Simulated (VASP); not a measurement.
# LaAs (Fm-3m) in VASP: electric field gradients with PBEsol

Aim: the electric field gradients of LaAs with PBEsol.

All numbers are computed with VASP 6.6.1; they aren't measurements. Logs are shortened: lines on timing, memory, paths and dates and some standing lists are left out, and cuts for length are marked.

**1. The cell of the first run**

Symmetry: Fm-3m, No. 225, cubic system. Conventional cell: a = 5.078 Å, b = 5.078 Å, c = 5.078 Å, α = 90.00°, β = 90.00°, γ = 90.00°. La (site symmetry m-3m) has 6 As at 2.54 Å within 3.4 Å. Within 3.4 Å of As (site symmetry m-3m) lie 6 La at 2.54 Å.

**2. Electric field gradients, PBEsol (16.37 Å³/atom)**

INCAR

```
PREC     = Accurate       # precision mode
ENCUT    = 520            # plane-wave cutoff, eV
EDIFF    = 1E-8           # SCF threshold, eV
ISMEAR   = -1             # smearing method
SIGMA    = 0.05           # smearing width, eV
LREAL    = F              # projectors in reciprocal space
LASPH    = T              # aspherical terms in the spheres
NELM     = 80             # most SCF steps
ALGO     = Normal         # electronic algorithm
ISIF     = 2              # what is computed and relaxed
LWAVE    = F              # write WAVECAR
LCHARG   = F              # write CHGCAR
GGA      = PS             # functional
LEFG     = T            
NBANDS   = 15             # bands
```

KPOINTS

```
Automatic mesh
0
Gamma
  10 10 10
```

POSCAR

```
LaAs
1.0
    0.0000000000      2.5391459303      2.5391459303
    2.5391459303      0.0000000000      2.5391459303
    2.5391459303      2.5391459303      0.0000000000
La As
1 1
Direct
    0.0000000000      0.0000000000      0.0000000000
    0.5000000000      0.5000000000      0.5000000000
```

Potentials or basis: VASP PAW PBE potentials, release 64 (La, As).

On the command line:

```console
> cat potpaw_PBE.64/La/POTCAR potpaw_PBE.64/As/POTCAR > POTCAR
> mpirun -np 1 vasp_std > vasp.out
```

OUTCAR:

```text
PREC = Accurate
   ENCUT = 520
   EDIFF = 1E-8
   ISMEAR = -1
   LREAL = F
   LASPH = T
   NELM = 80
   ISIF = 2
   GGA = PS

 ion  position               nearest neighbor table
   1  0.000  0.000  0.000-   2 2.54   2 2.54   2 2.54   2 2.54   2 2.54   2 2.54
   2  0.500  0.500  0.500-   1 2.54   1 2.54   1 2.54   1 2.54   1 2.54   1 2.54

  LATTYP: Found a face centered cubic cell.
 ALAT       =     5.0782918606

  Lattice vectors:

 A1 = (   0.0000000000,   2.5391459303,   2.5391459303)
 A2 = (   2.5391459303,   0.0000000000,   2.5391459303)
 A3 = (   2.5391459303,   2.5391459303,   0.0000000000)

Analysis of symmetry for initial positions (statically):
=====================================================================
 Subroutine PRICEL returns:
 Original cell was already a primitive cell.

 Routine SETGRP: Setting up the symmetry group for a
 face centered cubic supercell.

 Subroutine GETGRP returns: Found 48 space group operations
 (whereof 48 operations were pure point group operations)
 out of a pool of 48 trial point group operations.

The static configuration has the point symmetry O_h .

Analysis of symmetry for dynamics (positions and initial velocities):
=====================================================================
 Subroutine PRICEL returns:
 Original cell was already a primitive cell.

 Routine SETGRP: Setting up the symmetry group for a
 face centered cubic supercell.

 Subroutine GETGRP returns: Found 48 space group operations
 (whereof 48 operations were pure point group operations)
 out of a pool of 48 trial point group operations.

The dynamic configuration has the point symmetry O_h .

 Subroutine INISYM returns: Found 48 space group operations
 (whereof 48 operations are pure point group operations),
 and found     1 'primitive' translations

----------------------------------------------------------------------------------------

                                     Primitive cell

  volume of cell :      32.7411

  direct lattice vectors                    reciprocal lattice vectors
     0.000000000  2.539145930  2.539145930    -0.196916606  0.196916606  0.196916606
     2.539145930  0.000000000  2.539145930     0.196916606 -0.196916606  0.196916606
     2.539145930  2.539145930  0.000000000     0.196916606  0.196916606 -0.196916606

  length of vectors
     3.590894611  3.590894611  3.590894611     0.341069567  0.341069567  0.341069567

  position of ions in fractional coordinates (direct lattice)
     0.000000000  0.000000000  0.000000000
     0.500000000  0.500000000  0.500000000

  ion indices of the primitive-cell ions
   primitive index   ion index
                 1           1
                 2           2

----------------------------------------------------------------------------------------

 KPOINTS: Automatic mesh

Automatic generation of k-mesh.
 Grid dimensions read from file:
 generate k-points for:   10   10   10

 Generating k-lattice:

  Cartesian coordinates                     Fractional coordinates (reciprocal lattice)
    -0.019691661  0.019691661  0.019691661     0.100000000  0.000000000  0.000000000
     0.019691661 -0.019691661  0.019691661     0.000000000  0.100000000  0.000000000
     0.019691661  0.019691661 -0.019691661     0.000000000  0.000000000  0.100000000

  Length of vectors
     0.034106957  0.034106957  0.034106957

  Shift w.r.t. Gamma in fractional coordinates (k-lattice)
     0.000000000  0.000000000  0.000000000

 Subroutine IBZKPT returns following result:
 ===========================================

 Found     47 irreducible k-points:

 Following reciprocal coordinates:
            Coordinates               Weight
  0.000000  0.000000  0.000000      1.000000
  0.100000  0.000000  0.000000      8.000000
  0.200000  0.000000  0.000000      8.000000
  0.300000  0.000000  0.000000      8.000000
  0.400000  0.000000  0.000000      8.000000
  0.500000  0.000000  0.000000      4.000000
[... 16 lines left out ...]
  0.300000  0.300000  0.000000      6.000000
  0.400000  0.300000  0.000000     24.000000
 [... further k-points ...]
   k-points           NKPTS =     47   k-points in BZ     NKDIM =     47   number of bands    NBANDS=     15
   number of dos      NEDOS =    301   number of ions     NIONS =      2
   total plane-waves  NPLWV =  21952
   dimension x,y,z NGX =    28 NGY =   28 NGZ =   28
   dimension x,y,z NGXF=    56 NGYF=   56 NGZF=   56
   ions per type =               1   1
   NGX,Y,Z   is equivalent  to a cutoff of  12.96, 12.96, 12.96 a.u.
   NGXF,Y,Z  is equivalent  to a cutoff of  25.93, 25.93, 25.93 a.u.
 SYSTEM =  unknown system
   PREC   = accura    normal or accurate (medium, high low for compatibility)
   ISTART =      0    job   : 0-new  1-cont  2-samecut
   ICHARG =      2    charge: 1-file 2-atom 10-const
   ISPIN  =      1    spin polarized calculation?
   LNONCOLLINEAR =      F non collinear calculations
   LSORBIT =      F    spin-orbit coupling
   LASPH  =      T    aspherical Exc in radial PAW
   ENCUT  =  520.0 eV  38.22 Ry    6.18 a.u.   6.68  6.68  6.68*2*pi/ulx,y,z
   NELM   =     80;   NELMIN=  2; NELMDL= -5     # of ELM steps
   EDIFF  = 0.1E-07   stopping-criterion for ELM
   LREAL  =      F    real-space projection
   EDIFFG = 0.1E-06   stopping-criterion for IOM
   NSW    =      0    number of steps for IOM
   IBRION =     -1    ionic relax: 0-MD 1-quasi-New 2-CG
   NFREE  =      0    steps in history (QN), initial steepest desc. (CG)
   ISIF   =      2    stress and relaxation
   ISYM   =      2    0-nonsym 1-usesym 2-fastsym
   POTIM  = 0.5000    time-step for ionic-motion
   TEBEG  =    0.0;   TEEND  =   0.0 temperature during run
   PSTRESS=    0.0 pullay stress
   NELECT =      16.0000    total number of electrons
   NUPDOWN=      -1.0000    fix difference up-down
   EMIN   =  10.00;   EMAX   =-10.00  energy-range for DOS
   EFERMI =   0.00;   METHOD = LEGACY
   ISMEAR =    -1;   SIGMA  =   0.05  broadening in eV -4-tet -1-fermi 0-gaus
   EFERMI_NEDOS =   21; number of points for ismear=-14 and -15
   IALGO  =     38    algorithm
   IMIX   =      4    mixing-type and parameters
     AMIX     =   0.40;   BMIX     =  1.00
     AMIX_MAG =   1.60;   BMIX_MAG =  1.00
  volume/ion in A,a.u.               =      16.37       110.47
  Fermi-wavevector in a.u.,A,eV,Ry     =   1.289488  2.436778 22.623471  1.662778
  Thomas-Fermi vector in A             =   2.421377
   LORBIT       =      0    0 simple, 1 ext, 2 COOP (PROOUT), +10 PAW based schemes
   GGA     = PS    functional components
   LHFCALC =     F    Hartree Fock is set to
   AEXX    =    0.0000 exact exchange contribution
   IVDW    =     0    specifies the selected vdW correction
   LEPSILON=     F    determine dielectric tensor
   LRPA    =     F    only Hartree local field effects (RPA)
 non-spin polarized calculation
  energy-cutoff  :      520.00
  volume of cell :       32.74
 maximum number of plane-waves:       903
   NGX = 13   NGY = 13   NGZ = 13

 number of electron      15.9999999 magnetization

 Free energy of the ion-electron system (eV)
  ---------------------------------------------------
  ext. energy  EPLUGINS =         0.00000000
  ---------------------------------------------------
  free energy    TOTEN  =        -7.97311723 eV

  energy without entropy =       -7.96239745  energy(sigma->0) =       -7.96775734

 E-fermi :  13.0315     XC(G=0): -12.4596

 val. band max:       13.0303653826   @ k =   0.4000   0.2000   0.0000
 cond. band min:      13.0434409147   @ k =  -0.4000   0.4000   0.1000
 fundamental gap:      0.0130755321
 Fermi energy:        13.0315394413

 k-point     1 :       0.0000    0.0000    0.0000
  band No.  band energies     occupation
      1     -18.5490      2.00000
      2      -1.5480      2.00000
      3      -1.5480      2.00000
      4      -1.5480      2.00000
      5       1.8002      2.00000
      6      12.6300      1.99935
      7      12.6300      1.99935
      8      12.6300      1.99935
      9      13.5187      0.00012
     10      13.5187      0.00012
     11      13.5187      0.00012
     12      15.6145      0.00000
     13      15.6145      0.00000
     14      15.6270      0.00000
     15      17.9987      0.00000
[... 397 lines left out ...]
 k-point    24 :       0.4000    0.3000    0.0000
  band No.  band energies     occupation
      1     -17.9630      2.00000
      2      -4.1525      2.00000
      3      -2.5392      2.00000
      4      -2.3984      2.00000
      5       2.4081      2.00000
      6      10.7274      2.00000
      7      11.5409      2.00000
      8      12.4852      1.99996
      9      13.0044      1.26524
     10      16.7570      0.00000
     11      16.9349      0.00000
     12      17.0748      0.00000
     13      17.2278      0.00000
     14      17.6984      0.00000
     15      17.9868      0.00000

 [... further k-points ...]
[... 5 lines left out ...]
  --------------------------------------------------------------------------------------
  -------------------------------------------------------------------------------------
  Total       22.7624654     22.7624654     22.7624654      0.0000000      0.0000000      0.0000000
  in kB     1113.8761420   1113.8761420   1113.8761420      0.0000000      0.0000000      0.0000000
  external PRESSURE =    1113.8761420 kB  Pullay stress =       0.0000000 kB

 VOLUME and BASIS-vectors are now :
 -----------------------------------------------------------------------------
  energy-cutoff  :      520.00
  volume of cell :       32.74
      direct lattice vectors                 reciprocal lattice vectors
     0.000000000  2.539145930  2.539145930    -0.196916606  0.196916606  0.196916606
     2.539145930  0.000000000  2.539145930     0.196916606 -0.196916606  0.196916606
     2.539145930  2.539145930  0.000000000     0.196916606  0.196916606 -0.196916606

 POSITION                                       TOTAL-FORCE (eV/Angst)
 -----------------------------------------------------------------------------------
      0.00000      0.00000      0.00000         0.000000      0.000000      0.000000
      2.53915      2.53915      2.53915         0.000000      0.000000      0.000000
 -----------------------------------------------------------------------------------
    total drift:                               -0.000000      0.000000      0.000000

  FREE ENERGIE OF THE ION-ELECTRON SYSTEM (eV)
  ---------------------------------------------------
  free  energy   TOTEN  =        -7.9731172308 eV

  energy  without entropy=       -7.9623974474  energy(sigma->0) =       -7.96775734

 Electric field gradients (V/A^2)
---------------------------------------------------------------------
 ion       V_xx      V_yy      V_zz      V_xy      V_xz      V_yz
---------------------------------------------------------------------
   1      -0.000    -0.000    -0.000     0.000     0.000     0.000
   2      -0.000    -0.000     0.000    -0.000    -0.000    -0.000
---------------------------------------------------------------------

 Electric field gradients after diagonalization (V/A^2)
 (convention: |V_zz| > |V_xx| > |V_yy|)
----------------------------------------------------------------------
 ion       V_xx      V_yy      V_zz     asymmetry (V_yy - V_xx)/ V_zz
----------------------------------------------------------------------
   1      -0.000    -0.000     0.001       0.000
   2       0.000     0.000    -0.001       0.000
----------------------------------------------------------------------

           NMR quadrupolar parameters

 Cq : quadrupolar parameter    Cq=e*Q*V_zz/h
 eta: asymmetry parameters     (V_yy - V_xx)/ V_zz
 Q  : nuclear electric quadrupole moment in mb (millibarn)
----------------------------------------------------------------------
 ion       Cq(MHz)       eta       Q (mb)
----------------------------------------------------------------------
   1       0.000       0.000       1.000
   2      -0.000       0.000       1.000
----------------------------------------------------------------------
```

Run time: 28 s. Hardware: 1 thread of Intel Xeon Platinum 8375C at 2.90GHz (Ice Lake), shared host; peak memory 0.19 GiB.

What came out:

```
Free energy                             : -7.9731 eV
Pressure                                : 111.4 GPa
Band gap on the k mesh                  : zero (bands 8 and 9 overlap by 1.48 eV)
Largest electric field gradient by atom : zero within the noise of the run
```

Levels at points of the mesh, in eV from the Fermi level:
```csv
k point,band 6,band 7,band 8,band 9,band 10,band 11
"(0.00, 0.00, 0.00)",-0.40,-0.40,-0.40,0.49,0.49,0.49
"(0.50, 0.00, 0.00)",-5.33,-3.97,-3.97,2.81,3.50,3.50
"(0.50, 0.50, 0.00)",-2.80,0.51,0.51,1.23,3.91,4.09
```

Caveat: the cell differs from its parent crystal (volume scaled by 0.55); the PAW data sets were made with another functional, which shifts forces and pressure a little; spin-orbit coupling is left out, which moves the levels of the heavy elements.
